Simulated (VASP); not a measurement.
# Native point defects of GaCo, part 3 of 3

Wanted: a map of the native defects of GaCo, all in one supercell and at one level. The start is a cell from a database of measured crystal structures.

VASP 6.6.1, plane waves and PAW; the level of theory is named at each step.

So far, formation energy of the neutral defect (eV): step 7 (this defect's formation energies, 53 atoms, defect vacancy, element Co) 0.383; step 9 (energies of this defect, 53 atoms, defect vacancy, element Ga) 1.92; step 11 (energies of this defect, 54 atoms, defect substitution, element Ga) 1.19.

## (12) The defect cell, 54 atoms, defect Ga on the Co site

This step: PBEsol, spin-polarised from a ferromagnetic start; plane waves and PAW (Ga, Co) (VASP 6.6.1).

System of this step: Ga14Co13. The cell holds 54 atoms: 28 Ga and 26 Co. Cell: a = 8.521 Å, b = 8.521 Å, c = 8.521 Å, α = 90.0°, β = 90.0°, γ = 90.0°. It derives from GaCo. Nearest the centre at fractional (0.000, 0.000, 0.000): Ga28 at 0.00 Å, Ga27 at 2.46 Å, Ga9 at 2.46 Å, Ga21 at 2.46 Å, Ga25 at 2.46 Å, Ga3 at 2.46 Å, Ga7 at 2.46 Å, Ga19 at 2.46 Å.

INCAR reads:

```
SYSTEM = Ga14Co13
PREC = Normal
ENCUT = 300
EDIFF = 1E-05
NELM = 120
ISMEAR = 1
SIGMA = 0.2
LREAL = Auto
ALGO = Fast
GGA = PS
NBANDS = 230
ISPIN = 2
MAGMOM = 0 0 0 0 0 0 0 0 0 0 0 0 0 0 0 0 0 0 0 0 0 0 0 0 0 0 0 0 2 2 2 2 2 2 2 2 2 2 2 2 2 2 2 2 2 2 2 2 2 2 2 2 2 2
LASPH = .TRUE.
LMAXMIX = 4
LORBIT = 11
LWAVE = .FALSE.
LCHARG = .TRUE.
KPAR = 4
NCORE = 2
IBRION = 2
NSW = 50
ISIF = 2
EDIFFG = -0.03
POTIM = 0.4
MAXMIX = 40
ISYM = 2
```

POSCAR reads:

```
Ga14Co13
1.0
    8.5214324964      0.0000000000      0.0000000000
    0.0000000000      8.5214324964      0.0000000000
    0.0000000000      0.0000000000      8.5214324964
Ga Co
28 26
Direct
    0.1666666700      0.1666666700      0.1666666700
    0.1666666700      0.1666666700      0.5000000000
    0.1666666700      0.1666666700      0.8333333300
    0.1666666700      0.5000000000      0.1666666700
    0.1666666700      0.5000000000      0.5000000000
    0.1666666700      0.5000000000      0.8333333300
    0.1666666700      0.8333333300      0.1666666700
    0.1666666700      0.8333333300      0.5000000000
    0.1666666700      0.8333333300      0.8333333300
    0.5000000000      0.1666666700      0.1666666700
    0.5000000000      0.1666666700      0.5000000000
    0.5000000000      0.1666666700      0.8333333300
    0.5000000000      0.5000000000      0.1666666700
    0.5000000000      0.5000000000      0.5000000000
    0.5000000000      0.5000000000      0.8333333300
    0.5000000000      0.8333333300      0.1666666700
    0.5000000000      0.8333333300      0.5000000000
    0.5000000000      0.8333333300      0.8333333300
    0.8333333300      0.1666666700      0.1666666700
    0.8333333300      0.1666666700      0.5000000000
    0.8333333300      0.1666666700      0.8333333300
    0.8333333300      0.5000000000      0.1666666700
    0.8333333300      0.5000000000      0.5000000000
    0.8333333300      0.5000000000      0.8333333300
    0.8333333300      0.8333333300      0.1666666700
    0.8333333300      0.8333333300      0.5000000000
    0.8333333300      0.8333333300      0.8333333300
    0.0000000000      0.0000000000      0.0000000000
    0.0000000000      0.0000000000      0.3333333300
    0.0000000000      0.0000000000      0.6666666700
    0.0000000000      0.3333333300      0.0000000000
    0.0000000000      0.3333333300      0.3333333300
    0.0000000000      0.3333333300      0.6666666700
    0.0000000000      0.6666666700      0.0000000000
    0.0000000000      0.6666666700      0.3333333300
    0.0000000000      0.6666666700      0.6666666700
    0.3333333300      0.0000000000      0.0000000000
    0.3333333300      0.0000000000      0.3333333300
    0.3333333300      0.0000000000      0.6666666700
    0.3333333300      0.3333333300      0.0000000000
    0.3333333300      0.3333333300      0.3333333300
    0.3333333300      0.3333333300      0.6666666700
    0.3333333300      0.6666666700      0.0000000000
    0.3333333300      0.6666666700      0.3333333300
    0.3333333300      0.6666666700      0.6666666700
    0.6666666700      0.0000000000      0.0000000000
    0.6666666700      0.0000000000      0.3333333300
    0.6666666700      0.0000000000      0.6666666700
    0.6666666700      0.3333333300      0.0000000000
    0.6666666700      0.3333333300      0.3333333300
    0.6666666700      0.3333333300      0.6666666700
    0.6666666700      0.6666666700      0.0000000000
    0.6666666700      0.6666666700      0.3333333300
    0.6666666700      0.6666666700      0.6666666700
```

KPOINTS reads:

```
Automatic mesh
0
Monkhorst-Pack
3 3 3
0 0 0
```

PAW data sets: Ga and Co (PBE family, release 64).

The run is started by

```bash
$ mpirun -np 8 vasp_std
```

It took 12 min on 8 MPI ranks of Intel Xeon 6975P-C (Granite Rapids), shared host; peak memory 3.2 GiB.

The steps of the relaxation:

| step | energy less that of the first step (eV) | largest force (eV/Å) |
| --- | --- | --- |
| 1 | 0.0000 | 1.2497 |
| 2 | -0.3558 | 0.5641 |
| 3 | -0.4594 | 0.3390 |
| 4 | -0.5204 | 0.2180 |
| 5 | -0.5408 | 0.1694 |
| 6 | -0.5459 | 0.1768 |
| 7 | -0.5497 | 0.1233 |
| 8 | -0.5586 | 0.0633 |
| 9 | -0.5606 | 0.0441 |
| 10 | -0.5608 | 0.0362 |
| 11 | -0.5608 | 0.0371 |
| 12 | -0.5620 | 0.0213 |

The atoms that moved most (Å):

| atom | dx | dy | dz | length |
| --- | --- | --- | --- | --- |
| Ga1 | 0.066 | 0.066 | 0.066 | 0.115 |
| Ga3 | 0.066 | 0.066 | -0.066 | 0.115 |
| Ga7 | 0.066 | -0.066 | 0.066 | 0.115 |
| Ga19 | -0.066 | 0.066 | 0.066 | 0.115 |
| Ga21 | -0.066 | 0.066 | -0.066 | 0.115 |
| Ga25 | -0.066 | -0.066 | 0.066 | 0.115 |
| Ga9 | 0.066 | -0.066 | -0.066 | 0.115 |
| Ga27 | -0.066 | -0.066 | -0.066 | 0.115 |

Spin moment in the PAW sphere by element, in μB:

| element | atoms | mean | spread (r.m.s.) | least | largest |
| --- | --- | --- | --- | --- | --- |
| Ga | 28 | 0.008 | 0.002 | -0.001 | 0.010 |
| Co | 26 | -0.161 | 0.084 | -0.248 | -0.038 |

The atoms nearest the centre:

| atom | distance (Å) | spin moment in the PAW sphere (μB) |
| --- | --- | --- |
| Ga28 | 0.00 | -0.001 |
| Ga1 | 2.57 | 0.008 |
| Ga7 | 2.57 | 0.008 |
| Ga3 | 2.57 | 0.008 |
| Ga21 | 2.57 | 0.008 |
| Ga25 | 2.57 | 0.008 |
| Ga19 | 2.57 | 0.008 |
| Ga9 | 2.57 | 0.008 |
| Ga27 | 2.57 | 0.008 |
| Co29 | 2.78 | -0.248 |
| Co31 | 2.78 | -0.248 |
| Co37 | 2.78 | -0.248 |
| Co34 | 2.78 | -0.248 |
| Co46 | 2.78 | -0.248 |

The run ended after 12 ionic steps, 0.562 eV below its first step, once the forces on the free atoms met EDIFFG = -0.03.

The total moment is the log's last value; OUTCAR's line is one cycle older.

The 8 first neighbours (Ga) lie 2.46 Å from the site in the perfect crystal and 2.57 Å on average after the relaxation (+4.7 %).

## (13) Energies of this defect, 54 atoms, defect substitution, element Co

This step: point defect, PBEsol; plane waves and PAW (VASP 6.6.1).

Derived from the runs above.

The formation energy is the energy of the relaxed defect cell less that of the perfect cell, with each removed atom booked to its reference and each added atom taken from it.

References, in eV an atom: Co -7.746 (crystal P6_3/mmc) and Ga -3.338 (crystal Cmce). They were run at the supercell's cutoff and functional, without U, and count each element from its own phase.

## (14) Relaxing the defect, 55 atoms, defect interstitial Co

This step: PBEsol, spin-polarised from a ferromagnetic start; plane waves and PAW (Ga, Co) (VASP 6.6.1).

System of this step: Ga27Co28. The cell holds 55 atoms: 27 Ga and 28 Co. Its edges and angles: a = 8.521 Å, b = 8.521 Å, c = 8.521 Å, α = 90.0°, β = 90.0°, γ = 90.0°. It derives from GaCo. Nearest the centre at fractional (0.000, 0.083, 0.167): Co55 at 0.00 Å, Co29 at 1.59 Å, Co28 at 1.59 Å, Ga19 at 1.59 Å, Ga1 at 1.59 Å, Ga25 at 2.56 Å, Ga7 at 2.56 Å, Co32 at 2.56 Å.

INCAR reads:

```
SYSTEM = Ga27Co28
PREC = Normal
ENCUT = 300
EDIFF = 1E-05
NELM = 120
ISMEAR = 1
SIGMA = 0.2
LREAL = Auto
ALGO = Fast
GGA = PS
NBANDS = 241
ISPIN = 2
MAGMOM = 0.6 0 0 0 0 0 0 0 0 0 0 0 0 0 0 0 0 0 0 0 0 0 0 0 0 0 0 2 2 2 2 2 2 2 2 2 2 2 2 2 2 2 2 2 2 2 2 2 2 2 2 2 2 2 2
LASPH = .TRUE.
LMAXMIX = 4
LORBIT = 11
LWAVE = .FALSE.
LCHARG = .TRUE.
KPAR = 4
NCORE = 2
IBRION = 2
NSW = 50
ISIF = 2
EDIFFG = -0.03
POTIM = 0.4
MAXMIX = 40
ISYM = 2
```

Changes to POSCAR since step 12:

```diff
@@ -1,2 +1,2 @@
-Ga14Co13
+Ga27Co28
 1.0
@@ -6,3 +6,3 @@
 Ga Co
-28 26
+27 28
 Direct
@@ -62 +62,2 @@
     0.6666666700      0.6666666700      0.6666666700
+    0.0000000000      0.0833333300      0.1666666700
```

KPOINTS is that of step 12.

The run is started by

```bash
$ mpirun -np 8 vasp_std
```

Elapsed: 21 min, on 8 MPI ranks; peak memory 4.8 GiB; 2.9 h of CPU time.

The run keeps the 2 symmetry operations of its start, so it cannot find a distortion of lower symmetry.

Spin moment in the PAW sphere by element, in μB:

| element | atoms | mean | spread (r.m.s.) | least | largest |
| --- | --- | --- | --- | --- | --- |
| Ga | 27 | 0.0000 | 0.0000 | 0.0000 | 0.0000 |
| Co | 28 | -0.0021 | 0.0053 | -0.0090 | 0.0170 |

The atoms nearest the centre:

| atom | distance (Å) | spin moment in the PAW sphere (μB) |
| --- | --- | --- |
| Co55 | 0.12 | 0.0170 |
| Ga19 | 2.03 | 0.0000 |
| Ga1 | 2.03 | 0.0000 |
| Co29 | 2.08 | 0.0060 |
| Co28 | 2.08 | 0.0060 |
| Ga25 | 2.55 | 0.0000 |
| Ga7 | 2.55 | 0.0000 |
| Co32 | 2.56 | -0.0040 |
| Co31 | 2.56 | -0.0040 |
| Ga20 | 3.23 | 0.0000 |
| Ga21 | 3.23 | 0.0000 |
| Ga2 | 3.23 | 0.0000 |
| Ga3 | 3.23 | 0.0000 |
| Co38 | 3.25 | -0.0070 |

The run ended after 20 ionic steps, 15.260 eV below its first step, once the forces on the free atoms met EDIFFG = -0.03.

After the relaxation Co has moved 0.12 Å from its start, and its nearest atoms are 2 Co and 2 Ga at 2.03 to 2.09 Å.

## (15) This defect's formation energies, 55 atoms, defect interstitial

This step: point defect, PBEsol; plane waves and PAW (VASP 6.6.1).

This step runs nothing: it gathers the runs above.

E_f is E(defect cell) less E(perfect cell), corrected for the atoms exchanged with their references.

References, in eV an atom: Co -7.746 (crystal P6_3/mmc) and Ga -3.338 (crystal Cmce). They were run at the supercell's cutoff and functional, without U, and count each element from its own phase.

## (16) All defects in both limits

This step: native point defects, PBEsol; plane waves and PAW (VASP 6.6.1).

No new run; the numbers come from the runs before.

Neutral cells; the limits come from the host's formation enthalpy alone. Formation energies:

| defect | charge | formation energy, Co-rich (eV) | formation energy, Ga-rich (eV) | moment (μB) |
| --- | --- | --- | --- | --- |
| Co vacancy | 0 | 0.383 | -0.343 | -0.001703 |
| Ga vacancy | 0 | 1.199 | 1.925 | -0.007777 |
| Co on the Ga site | 0 | 0.468 | 1.92 | -3.66e-4 |
| Ga on the Co site | 0 | 2.793 | 1.341 | -3.909 |
| interstitial Co | 0 | 5.266 | 5.992 | -0.04877 |

## (17) Summary of results

* host formation enthalpy: -0.363 eV/atom

In words: In the Co-rich limit the cheapest defect is the Co vacancy, at 0.38 eV, with the Co on the Ga site only 0.09 eV above it. In the Ga-rich limit the cheapest defect is the Co vacancy, at -0.34 eV. A negative value means that the stoichiometric crystal is not stable at this limit, which then lies outside its range. The supercell of 54 atoms is small. Potential shifts are not applied, only the charges listed were run, and a negative energy can also mean that the host's structure gives way. Each defect was run on one site, no other kinds were tried, and all belong to one structure, the phase of space group Pm-3m. The limits are set by the pure elements; where other compounds of the two lie between, the true range is narrower and the order of defects can differ.

[Lines on the potential files, build, host, timing and source positions are cut from VASP's logs without a mark.]

[Logs are printed without paths, hosts, clocks, repeated set-up lines and the standing remarks that a program may print on its own settings, such as how far it seeks lower states.]

[Hosts, paths, dates, database ids (printed as entryN), source tags and the programs' standing remarks are cut or masked in the printed files.]

[Runs that stopped without an error message from VASP are left out.]

[In band tables of VASP the shares of atoms and orbitals are scaled to a sum of 1 inside the atoms' spheres.]
